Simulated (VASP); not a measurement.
# AlFe: pressure against volume, fitted and tested on a withheld row

System: AlFe, 1 Al and 1 Fe in the cell, space group Pm-3m. From the study “AlFe with optB86b-vdW: from relaxation to properties”.

Method: optB86b-vdW, spin-polarised from a ferromagnetic start; plane waves and PAW (Al, Fe) (VASP 6.6.1). Settings shared by all rows: PAW datasets (Al, Fe), PAW release PBE 64, 8×8×8 k-mesh, ENCUT 400 eV, ISMEAR 1, SIGMA 0.2 eV, starting moments -0.024 0.783 μB. The run is spin-polarised, with a total moment of 0.74 μB a cell. The k-sampling is coarse for a metal, so the Fermi level, moments, pressures and the shape of the cell carry errors. Only a few collinear orders were tried, on the cell as listed. No search among competing phases was made, and a listed structure need not be the one stable at ambient conditions. All values are for a static lattice at zero temperature.

Each row is one run; the cell is scaled evenly and the fractional positions agree within 0.0002.

The table, with one value held back:

```
volume (Å³/atom)  pressure (GPa)
          10.995           12.91
          11.229            8.13
          11.463            3.82
          11.697           -0.04
          11.931           -3.55
          12.165           -6.69
          12.399               ?
```

What pressure should the row at volume = 12.399 Å³/atom hold? Fit a suitable law to the other rows.

**Law.** The bulk modulus is B = −dP/d ln V, and it changes with volume, so the pressure is fitted as a parabola in u = ln(V/11.697). In symbols, P = c0 + c1 u + c2 u², with pressure in GPa.

**Fit.** Least squares on 6 rows gives c0 = -0.059428, c1 = -184.533 and c2 = 401.392.

```
volume (Å³/atom)          u  computed     fit  computed − fit
          10.995  -0.061892     12.91  12.899           0.011
          11.229  -0.040833      8.13   8.145          -0.015
          11.463  -0.020208      3.82   3.834          -0.014
          11.697          0     -0.04  -0.059           0.019
          11.931   0.019808     -3.55  -3.557           0.007
          12.165   0.039231     -6.69  -6.681          -0.009
```

At V = 11.697, where u = 0, the slope gives B = −dP/d ln V = 185 GPa. The fit crosses zero pressure at u = -3.2e-4, V = 11.69 Å³/atom.

**Prediction.** At volume = 12.399 Å³/atom, u = 0.058283, so the law predicts -9.451 GPa. The computed value is -9.51 GPa, 0.059 below the prediction (0.6 % of it). The row lies beyond the fitted rows, so this is an extrapolation. The miss is 4.5 times the rms residual of the fit, 0.013.

Measured cost of this study's runs, whether or not they are used above (VASP, SCF, optB86b-vdW, spin-polarised, AlFe, 2 atoms, k-mesh 8×8×8, cutoff 400 eV): 7 runs, 8.6 to 11 s each, on 4 MPI ranks of AMD EPYC 9R45 (Zen 5), shared host.

[Lines on the potential files, build, host, timing and source positions are cut from VASP's logs without a mark.]

[Logs are printed without paths, hosts, clocks, repeated set-up lines and the standing remarks that a program may print on its own settings, such as how far it seeks lower states.]

[Hosts, paths, dates, database ids (printed as entryN), source tags and the programs' standing remarks are cut or masked in the printed files.]

[A measured line is paired with the nearest computed mode of its activity, which favours agreement.]

[In band tables of VASP the shares of atoms and orbitals are scaled to a sum of 1 inside the atoms' spheres.]
